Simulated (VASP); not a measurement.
MnAs (NiAs type): the lattice constant a from VASP (plane waves, PAW) at several levels of theory. Static lattice.  The measured value holds thermal and zero-point effects that the static calculation lacks.

```tsv
level	lattice constant a (Å)	error against measurement
PBE-D3(BJ)	3.591	-3.5 %
PBE-D4	3.593	-3.5 %
rev-vdW-DF2	3.610	-3.0 %
```

Measured: 3.722 Å (as given by J. N. Gonçalves et al., Physical Review B (2011), arXiv:1402.0352).

The cell of the PBE-D3(BJ) run:

```xyz
4
Lattice="1.7955 -3.1100 0.0000 1.7955 3.1100 0.0000 0.0000 0.0000 5.4218" Properties=species:S:1:pos:R:3 pbc="T T T"
Mn     3.5911     0.0000     2.7109
Mn     3.5911     0.0000     5.4218
As     1.7955     1.0367     1.3555
As     1.7955    -1.0367     4.0664
```
Starting moments (μB, in the order of the record's atoms Mn Mn As As): 2.8 2.8 -0.1 -0.1.

Only levels that ran to the end are used. Left out are those held back, those with too coarse a band path, GW runs whose mesh misses a band edge, hybrids' fits of cells that aren't cubic and levels without matching references; a question may draw on a part of the rest.

The compound is MnAs in the NiAs type structure.
